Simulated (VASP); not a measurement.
# TiRh (P4/mmm) in VASP: further runs

One crystal, TiRh, is run at these levels: PBEsol; tasks: electric field gradients.

All numbers are computed with VASP 6.6.1; they aren't measurements. Logs are shortened: lines on timing, memory, paths and dates and some standing lists are left out, and cuts for length are marked.

**1. The structure**

The structure is tetragonal, space group P4/mmm (No. 123). The conventional cell has a = 2.988 Å, b = 2.988 Å, c = 3.350 Å, α = 90.00°, β = 90.00°, γ = 90.00°. Around Ti (site symmetry 4/mmm) lie 8 Rh at 2.70 Å and 4 Ti at 2.99 Å. Rh (site symmetry 4/mmm) has 8 Ti at 2.70 Å and 4 Rh at 2.99 Å as nearest neighbours.

**2. Electric field gradients, PBEsol (volume scaled by 0.98, crystal datasets)**

INCAR

```
SYSTEM = TiRh
PREC = Accurate
ENCUT = 520
EDIFF = 1E-8
ISMEAR = -1
SIGMA = 0.05
LREAL = .FALSE.
LASPH = .TRUE.
NELM = 100
ALGO = Normal
ISIF = 2
LWAVE = .FALSE.
LCHARG = .FALSE.
GGA = PS
LEFG = .TRUE.
NBANDS = 20
```

KPOINTS

```
regular mesh
0
G
  11 11 10
  0 0 0
```

POSCAR

```
TiRh
1.0
    2.9679457045      0.0000000000      0.0000000000
    0.0000000000      2.9679457045      0.0000000000
    0.0000000000      0.0000000000      3.3275161011
Ti Rh
1 1
Direct
    0.5000000000      0.5000000000      0.5000000000
    0.0000000000      0.0000000000      0.0000000000
```

Potentials or basis: VASP PAW PBE potentials, release 64 (Ti_sv, Rh_pv).

Launch:

```sh
cat potpaw_PBE.64/Ti_sv/POTCAR potpaw_PBE.64/Rh_pv/POTCAR > POTCAR
mpirun -np 1 vasp_std > vasp.out
```

OUTCAR:

```text
SYSTEM = TiRh
   PREC = Accurate
   ENCUT = 520
   EDIFF = 1E-8
   ISMEAR = -1
   LREAL = .FALSE.
   LASPH = .TRUE.
   NELM = 100
   ISIF = 2
   GGA = PS

 ion  position               nearest neighbor table
   1  0.500  0.500  0.500-   2 2.68   2 2.68   2 2.68   2 2.68   2 2.68   2 2.68   2 2.68   2 2.68

   2  0.000  0.000  0.000-   1 2.68   1 2.68   1 2.68   1 2.68   1 2.68   1 2.68   1 2.68   1 2.68

  LATTYP: Found a simple tetragonal cell.
 ALAT       =     2.9679457045
 C/A-ratio  =     1.1211512718

  Lattice vectors:

 A1 = (   2.9679457045,   0.0000000000,   0.0000000000)
 A2 = (   0.0000000000,   2.9679457045,   0.0000000000)
 A3 = (   0.0000000000,   0.0000000000,   3.3275161011)

Analysis of symmetry for initial positions (statically):
=====================================================================
 Subroutine PRICEL returns:
 Original cell was already a primitive cell.

 Routine SETGRP: Setting up the symmetry group for a
 simple tetragonal supercell.

 Subroutine GETGRP returns: Found 16 space group operations
 (whereof 16 operations were pure point group operations)
 out of a pool of 16 trial point group operations.

The static configuration has the point symmetry D_4h.

Analysis of symmetry for dynamics (positions and initial velocities):
=====================================================================
 Subroutine PRICEL returns:
 Original cell was already a primitive cell.

 Routine SETGRP: Setting up the symmetry group for a
 simple tetragonal supercell.

 Subroutine GETGRP returns: Found 16 space group operations
 (whereof 16 operations were pure point group operations)
 out of a pool of 16 trial point group operations.

The dynamic configuration has the point symmetry D_4h.

 Subroutine INISYM returns: Found 16 space group operations
 (whereof 16 operations are pure point group operations),
 and found     1 'primitive' translations

----------------------------------------------------------------------------------------

                                     Primitive cell

  volume of cell :      29.3111

  direct lattice vectors                    reciprocal lattice vectors
     2.967945704  0.000000000  0.000000000     0.336933387  0.000000000  0.000000000
     0.000000000  2.967945704  0.000000000     0.000000000  0.336933387  0.000000000
     0.000000000  0.000000000  3.327516101     0.000000000  0.000000000  0.300524466

  length of vectors
     2.967945704  2.967945704  3.327516101     0.336933387  0.336933387  0.300524466

  position of ions in fractional coordinates (direct lattice)
     0.500000000  0.500000000  0.500000000
     0.000000000  0.000000000  0.000000000

  ion indices of the primitive-cell ions
   primitive index   ion index
                 1           1
                 2           2

----------------------------------------------------------------------------------------

 KPOINTS: regular mesh

Automatic generation of k-mesh.
 Grid dimensions read from file:
 generate k-points for:   11   11   10

 Generating k-lattice:

  Cartesian coordinates                     Fractional coordinates (reciprocal lattice)
     0.030630308  0.000000000  0.000000000     0.090909091  0.000000000  0.000000000
     0.000000000  0.030630308  0.000000000     0.000000000  0.090909091  0.000000000
     0.000000000  0.000000000  0.030052447     0.000000000  0.000000000  0.100000000

  Length of vectors
     0.030630308  0.030630308  0.030052447

  Shift w.r.t. Gamma in fractional coordinates (k-lattice)
     0.000000000  0.000000000  0.000000000

 Subroutine IBZKPT returns following result:
 ===========================================

 Found    126 irreducible k-points:

 Following reciprocal coordinates:
            Coordinates               Weight
  0.000000  0.000000  0.000000      1.000000
  0.090909  0.000000  0.000000      4.000000
  0.181818  0.000000  0.000000      4.000000
  0.272727  0.000000  0.000000      4.000000
  0.363636  0.000000  0.000000      4.000000
  0.454545  0.000000  0.000000      4.000000
[... 16 lines left out ...]
  0.090909  0.000000  0.100000      8.000000
  0.181818  0.000000  0.100000      8.000000
 [... further k-points ...]
   k-points           NKPTS =    126   k-points in BZ     NKDIM =    126   number of bands    NBANDS=     20
   number of dos      NEDOS =    301   number of ions     NIONS =      2
   total plane-waves  NPLWV =  16128
   dimension x,y,z NGX =    24 NGY =   24 NGZ =   28
   dimension x,y,z NGXF=    48 NGYF=   48 NGZF=   56
   ions per type =               1   1
   NGX,Y,Z   is equivalent  to a cutoff of  13.44, 13.44, 13.99 a.u.
   NGXF,Y,Z  is equivalent  to a cutoff of  26.89, 26.89, 27.98 a.u.
 SYSTEM =  TiRh
   PREC   = accura    normal or accurate (medium, high low for compatibility)
   ISTART =      0    job   : 0-new  1-cont  2-samecut
   ICHARG =      2    charge: 1-file 2-atom 10-const
   ISPIN  =      1    spin polarized calculation?
   LNONCOLLINEAR =      F non collinear calculations
   LSORBIT =      F    spin-orbit coupling
   LASPH  =      T    aspherical Exc in radial PAW
   ENCUT  =  520.0 eV  38.22 Ry    6.18 a.u.   5.52  5.52  6.19*2*pi/ulx,y,z
   NELM   =    100;   NELMIN=  2; NELMDL= -5     # of ELM steps
   EDIFF  = 0.1E-07   stopping-criterion for ELM
   LREAL  =      F    real-space projection
   EDIFFG = 0.1E-06   stopping-criterion for IOM
   NSW    =      0    number of steps for IOM
   IBRION =     -1    ionic relax: 0-MD 1-quasi-New 2-CG
   NFREE  =      0    steps in history (QN), initial steepest desc. (CG)
   ISIF   =      2    stress and relaxation
   ISYM   =      2    0-nonsym 1-usesym 2-fastsym
   POTIM  = 0.5000    time-step for ionic-motion
   TEBEG  =    0.0;   TEEND  =   0.0 temperature during run
   PSTRESS=    0.0 pullay stress
   NELECT =      27.0000    total number of electrons
   NUPDOWN=      -1.0000    fix difference up-down
   EMIN   =  10.00;   EMAX   =-10.00  energy-range for DOS
   EFERMI =   0.00;   METHOD = LEGACY
   ISMEAR =    -1;   SIGMA  =   0.05  broadening in eV -4-tet -1-fermi 0-gaus
   EFERMI_NEDOS =   21; number of points for ismear=-14 and -15
   IALGO  =     38    algorithm
   IMIX   =      4    mixing-type and parameters
     AMIX     =   0.40;   BMIX     =  1.00
     AMIX_MAG =   1.60;   BMIX_MAG =  1.00
  volume/ion in A,a.u.               =      14.66        98.90
  Fermi-wavevector in a.u.,A,eV,Ry     =   1.592889  3.010123 34.521981  2.537294
  Thomas-Fermi vector in A             =   2.691204
   LORBIT       =      0    0 simple, 1 ext, 2 COOP (PROOUT), +10 PAW based schemes
   GGA     = PS    functional components
   LHFCALC =     F    Hartree Fock is set to
   AEXX    =    0.0000 exact exchange contribution
   IVDW    =     0    specifies the selected vdW correction
   LEPSILON=     F    determine dielectric tensor
   LRPA    =     F    only Hartree local field effects (RPA)
 non-spin polarized calculation
  energy-cutoff  :      520.00
  volume of cell :       29.31
 maximum number of plane-waves:       805
 NGX is ok and might be reduce to    24
   NGX = 11   NGY = 11   NGZ = 13

 number of electron      26.9999993 magnetization

 Free energy of the ion-electron system (eV)
  ---------------------------------------------------
  ext. energy  EPLUGINS =         0.00000000
  ---------------------------------------------------
  free energy    TOTEN  =       -17.97071999 eV

  energy without entropy =      -17.95245215  energy(sigma->0) =      -17.96158607

 E-fermi :  10.8731     XC(G=0): -13.1462

 val. band max:       10.8696149089   @ k =   0.2727   0.0000   0.1000
 cond. band min:      10.8819273320   @ k =   0.2727   0.0000   0.3000
 fundamental gap:      0.0123124231
 Fermi energy:        10.8730637627

 k-point     1 :       0.0000    0.0000    0.0000
  band No.  band energies     occupation
      1     -46.3545      2.00000
      2     -35.8783      2.00000
      3     -35.8496      2.00000
      4     -35.8496      2.00000
      5     -22.6395      2.00000
      6     -22.5298      2.00000
[... 12 lines left out ...]
     19      17.4549      0.00000
     20      20.8585      0.00000

 k-point     2 :       0.0909    0.0000    0.0000
  band No.  band energies     occupation
      1     -46.3522      2.00000
      2     -35.8769      2.00000
      3     -35.8605      2.00000
      4     -35.8485      2.00000
      5     -22.6386      2.00000
      6     -22.5557      2.00000
[... 498 lines left out ...]
 k-point    24 :       0.1818    0.0000    0.1000
  band No.  band energies     occupation
      1     -46.3453      2.00000
      2     -35.8899      2.00000
      3     -35.8760      2.00000
      4     -35.8450      2.00000
      5     -22.6483      2.00000
      6     -22.6224      2.00000
[... 12 lines left out ...]
     19      18.3618      0.00000
     20      19.2523      0.00000

 [... further k-points ...]
[... 5 lines left out ...]
  --------------------------------------------------------------------------------------
  -------------------------------------------------------------------------------------
  Total       -0.7296395     -0.7296395     -0.1762251      0.0000000      0.0000000      0.0000000
  in kB      -39.8829111    -39.8829111     -9.6326621      0.0000000      0.0000000      0.0000000
  external PRESSURE =     -29.7994948 kB  Pullay stress =       0.0000000 kB

 VOLUME and BASIS-vectors are now :
 -----------------------------------------------------------------------------
  energy-cutoff  :      520.00
  volume of cell :       29.31
      direct lattice vectors                 reciprocal lattice vectors
     2.967945704  0.000000000  0.000000000     0.336933387  0.000000000  0.000000000
     0.000000000  2.967945704  0.000000000     0.000000000  0.336933387  0.000000000
     0.000000000  0.000000000  3.327516101     0.000000000  0.000000000  0.300524466

 POSITION                                       TOTAL-FORCE (eV/Angst)
 -----------------------------------------------------------------------------------
      1.48397      1.48397      1.66376         0.000000      0.000000      0.000000
      0.00000      0.00000      0.00000         0.000000      0.000000      0.000000
 -----------------------------------------------------------------------------------
    total drift:                                0.000000      0.000000     -0.000000

  FREE ENERGIE OF THE ION-ELECTRON SYSTEM (eV)
  ---------------------------------------------------
  free  energy   TOTEN  =       -17.9707199935 eV

  energy  without entropy=      -17.9524521525  energy(sigma->0) =      -17.96158607

 Electric field gradients (V/A^2)
---------------------------------------------------------------------
 ion       V_xx      V_yy      V_zz      V_xy      V_xz      V_yz
---------------------------------------------------------------------
   1       2.172     2.172    -4.344     0.000    -0.000    -0.000
   2     -13.327   -13.327    26.654    -0.000    -0.000     0.000
---------------------------------------------------------------------

 Electric field gradients after diagonalization (V/A^2)
 (convention: |V_zz| > |V_xx| > |V_yy|)
----------------------------------------------------------------------
 ion       V_xx      V_yy      V_zz     asymmetry (V_yy - V_xx)/ V_zz
----------------------------------------------------------------------
   1       2.172     2.172    -4.344       0.000
   2     -13.327   -13.327    26.654       0.000
----------------------------------------------------------------------

           NMR quadrupolar parameters

 Cq : quadrupolar parameter    Cq=e*Q*V_zz/h
 eta: asymmetry parameters     (V_yy - V_xx)/ V_zz
 Q  : nuclear electric quadrupole moment in mb (millibarn)
----------------------------------------------------------------------
 ion       Cq(MHz)       eta       Q (mb)
----------------------------------------------------------------------
   1      -0.011       0.000       1.000
   2       0.064       0.000       1.000
----------------------------------------------------------------------
```

It took 56 s on 1 thread of Intel Xeon Platinum 8559C (Emerald Rapids), shared host; peak memory 0.2 GiB.

What came out:

```yaml
Free_energy: -17.9707 eV
Pressure: -3.0 GPa
Band_gap_on_the_k_mesh: none (metal or under the smearing width)
```

Levels at points of the mesh, in eV from the Fermi level:
```csv
k point,band 9,band 10,band 11,band 12,band 13,band 14,band 15,band 16,band 17,band 18
"(0.00, 0.00, 0.00)",-5.34,-5.22,-2.49,-2.49,-1.80,0.32,1.25,2.59,2.70,2.70
"(0.00, 0.00, 0.50)",-4.26,-3.91,-2.30,-2.30,-1.38,-1.31,-0.44,0.77,0.77,1.93
```

Electric field gradients, principal values (V/Å²):
```
atom      Vxx      Vyy     Vzz
1 Ti    2.172    2.172  -4.344
2 Rh  -13.327  -13.327  26.654
```

Caveat: the PAW data sets were made with another functional, which shifts forces and pressure a little.

**3. Electric field gradients, PBEsol (volume scaled by 0.99, crystal datasets)**

INCAR

```
ALGO = Normal ; EDIFF = 1E-8
ENCUT = 520 ; GGA = PS
ISIF = 2 ; ISMEAR = -1
LASPH = True ; LCHARG = False
LEFG = True ; LREAL = False
LWAVE = False ; NBANDS = 20
NELM = 60 ; PREC = Accurate
SIGMA = 0.05
```

KPOINTS

```
k-points
0
Gamma
  11 11 10
```

POSCAR

```
TiRh
1.0
    2.9780066143      0.0000000000      0.0000000000
    0.0000000000      2.9780066143      0.0000000000
    0.0000000000      0.0000000000      3.3387959029
Ti Rh
1 1
Direct
    0.5000000000      0.5000000000      0.5000000000
    0.0000000000      0.0000000000      0.0000000000
```

Potentials or basis: VASP PAW PBE potentials, release 64 (Ti_sv, Rh_pv).

Launch:

```sh
cat potpaw_PBE.64/Ti_sv/POTCAR potpaw_PBE.64/Rh_pv/POTCAR > POTCAR
mpirun -np 1 vasp_std > vasp.out
```

OUTCAR:

```text
EDIFF = 1E-8
   ENCUT = 520
   GGA = PS
   ISIF = 2
   ISMEAR = -1
   LASPH = True
   LREAL = False
   NELM = 60
   PREC = Accurate

 ion  position               nearest neighbor table
   1  0.500  0.500  0.500-   2 2.69   2 2.69   2 2.69   2 2.69   2 2.69   2 2.69   2 2.69   2 2.69

   2  0.000  0.000  0.000-   1 2.69   1 2.69   1 2.69   1 2.69   1 2.69   1 2.69   1 2.69   1 2.69

  LATTYP: Found a simple tetragonal cell.
 ALAT       =     2.9780066143
 C/A-ratio  =     1.1211512717

  Lattice vectors:

 A1 = (   2.9780066143,   0.0000000000,   0.0000000000)
 A2 = (   0.0000000000,   2.9780066143,   0.0000000000)
 A3 = (   0.0000000000,   0.0000000000,   3.3387959029)

Analysis of symmetry for initial positions (statically):
=====================================================================
 Subroutine PRICEL returns:
 Original cell was already a primitive cell.

 Routine SETGRP: Setting up the symmetry group for a
 simple tetragonal supercell.

[... 742 lines left out ...]
      direct lattice vectors                 reciprocal lattice vectors
     2.978006614  0.000000000  0.000000000     0.335795090  0.000000000  0.000000000
     0.000000000  2.978006614  0.000000000     0.000000000  0.335795090  0.000000000
     0.000000000  0.000000000  3.338795903     0.000000000  0.000000000  0.299509173

 POSITION                                       TOTAL-FORCE (eV/Angst)
 -----------------------------------------------------------------------------------
      1.48900      1.48900      1.66940         0.000000      0.000000      0.000000
      0.00000      0.00000      0.00000         0.000000      0.000000      0.000000
 -----------------------------------------------------------------------------------
    total drift:                                0.000000      0.000000     -0.000000

  FREE ENERGIE OF THE ION-ELECTRON SYSTEM (eV)
  ---------------------------------------------------
  free  energy   TOTEN  =       -17.9634962590 eV

  energy  without entropy=      -17.9449724495  energy(sigma->0) =      -17.95423435

 Electric field gradients (V/A^2)
---------------------------------------------------------------------
 ion       V_xx      V_yy      V_zz      V_xy      V_xz      V_yz
---------------------------------------------------------------------
   1       2.058     2.058    -4.117    -0.000     0.000    -0.000
   2     -12.685   -12.685    25.369    -0.000    -0.000     0.000
---------------------------------------------------------------------

 Electric field gradients after diagonalization (V/A^2)
 (convention: |V_zz| > |V_xx| > |V_yy|)
----------------------------------------------------------------------
 ion       V_xx      V_yy      V_zz     asymmetry (V_yy - V_xx)/ V_zz
----------------------------------------------------------------------
   1       2.058     2.058    -4.117       0.000
   2     -12.685   -12.685    25.369       0.000
----------------------------------------------------------------------

           NMR quadrupolar parameters

 Cq : quadrupolar parameter    Cq=e*Q*V_zz/h
 eta: asymmetry parameters     (V_yy - V_xx)/ V_zz
 Q  : nuclear electric quadrupole moment in mb (millibarn)
----------------------------------------------------------------------
 ion       Cq(MHz)       eta       Q (mb)
----------------------------------------------------------------------
   1      -0.010       0.000       1.000
   2       0.061       0.000       1.000
----------------------------------------------------------------------
```

OSZICAR:

```text
N       E                     dE             d eps       ncg     rms          rms(c)
DAV:   1     0.298513485817E+03    0.29851E+03   -0.14990E+04  5056   0.160E+03
DAV:   2    -0.108489349827E+01   -0.29960E+03   -0.29131E+03  5264   0.475E+02
DAV:   3    -0.196633229843E+02   -0.18578E+02   -0.18271E+02  8444   0.109E+02
DAV:   4    -0.203001426960E+02   -0.63682E+00   -0.63474E+00  5924   0.160E+01
DAV:   5    -0.203219371794E+02   -0.21794E-01   -0.21792E-01  6552   0.243E+00    0.128E+01
DAV:   6    -0.188680185694E+02    0.14539E+01   -0.11125E+01  5240   0.309E+01    0.101E+01
DAV:   7    -0.182656391983E+02    0.60238E+00   -0.11060E+01  5496   0.224E+01    0.423E+00
DAV:   8    -0.179596708201E+02    0.30597E+00   -0.10992E+00  5896   0.863E+00    0.127E+00
DAV:   9    -0.179661797801E+02   -0.65090E-02   -0.62690E-02  5956   0.183E+00    0.700E-01
DAV:  10    -0.179634295612E+02    0.27502E-02   -0.22538E-02  5768   0.125E+00    0.129E-01
DAV:  11    -0.179636863359E+02   -0.25677E-03   -0.72243E-04  6060   0.258E-01    0.108E-01
DAV:  12    -0.179634972079E+02    0.18913E-03   -0.61817E-04  5916   0.160E-01    0.252E-02
DAV:  13    -0.179634966521E+02    0.55580E-06   -0.14888E-05  5496   0.382E-02    0.707E-03
DAV:  14    -0.179634963423E+02    0.30976E-06   -0.58290E-07  5840   0.800E-03    0.461E-03
DAV:  15    -0.179634962739E+02    0.68362E-07   -0.87053E-07  5676   0.764E-03    0.100E-03
DAV:  16    -0.179634962555E+02    0.18470E-07   -0.32077E-08  5196   0.189E-03    0.325E-04
DAV:  17    -0.179634962590E+02   -0.35352E-08   -0.15533E-09  3012   0.357E-04
   1 F= -.17963496E+02 E0= -.17954234E+02  d E =-.185238E-01
```

stdout:

```text
POSCAR found type information on POSCAR TiRh
 POSCAR found :  2 types and       2 ions
 scaLAPACK will be used
 -----------------------------------------------------------------------------
|                                                                             |
|                                                                             |
|     You enforced a specific xc type in the INCAR file but a different       |
|     I HOPE YOU KNOW WHAT YOU ARE DOING!                                     |
|                                                                             |
 -----------------------------------------------------------------------------

 LDA part: xc-table for (Slater+PW92), standard interpolation
 POSCAR, INCAR and KPOINTS ok, starting setup
 FFT: planning ... GRIDC
 FFT: planning ... GRID_SOFT
 FFT: planning ... GRID
 WAVECAR not read
 entering main loop
ion   1

ion   2
```

Wall time 48 s (1 thread of Intel Xeon Platinum 8559C (Emerald Rapids), shared host); peak memory 0.2 GiB.

What came out:

- Free energy: -17.9635 eV
- Pressure: -4.9 GPa
- Band gap on the k mesh: none (metal or under the smearing width)

Electric field gradients, principal values (V/Å²):
```tsv
atom	Vxx	Vyy	Vzz
1 Ti	2.058	2.058	-4.117
2 Rh	-12.685	-12.685	25.369
```

Caveat: the PAW data sets were made with another functional, which shifts forces and pressure a little.

[end of part 1 of 2]
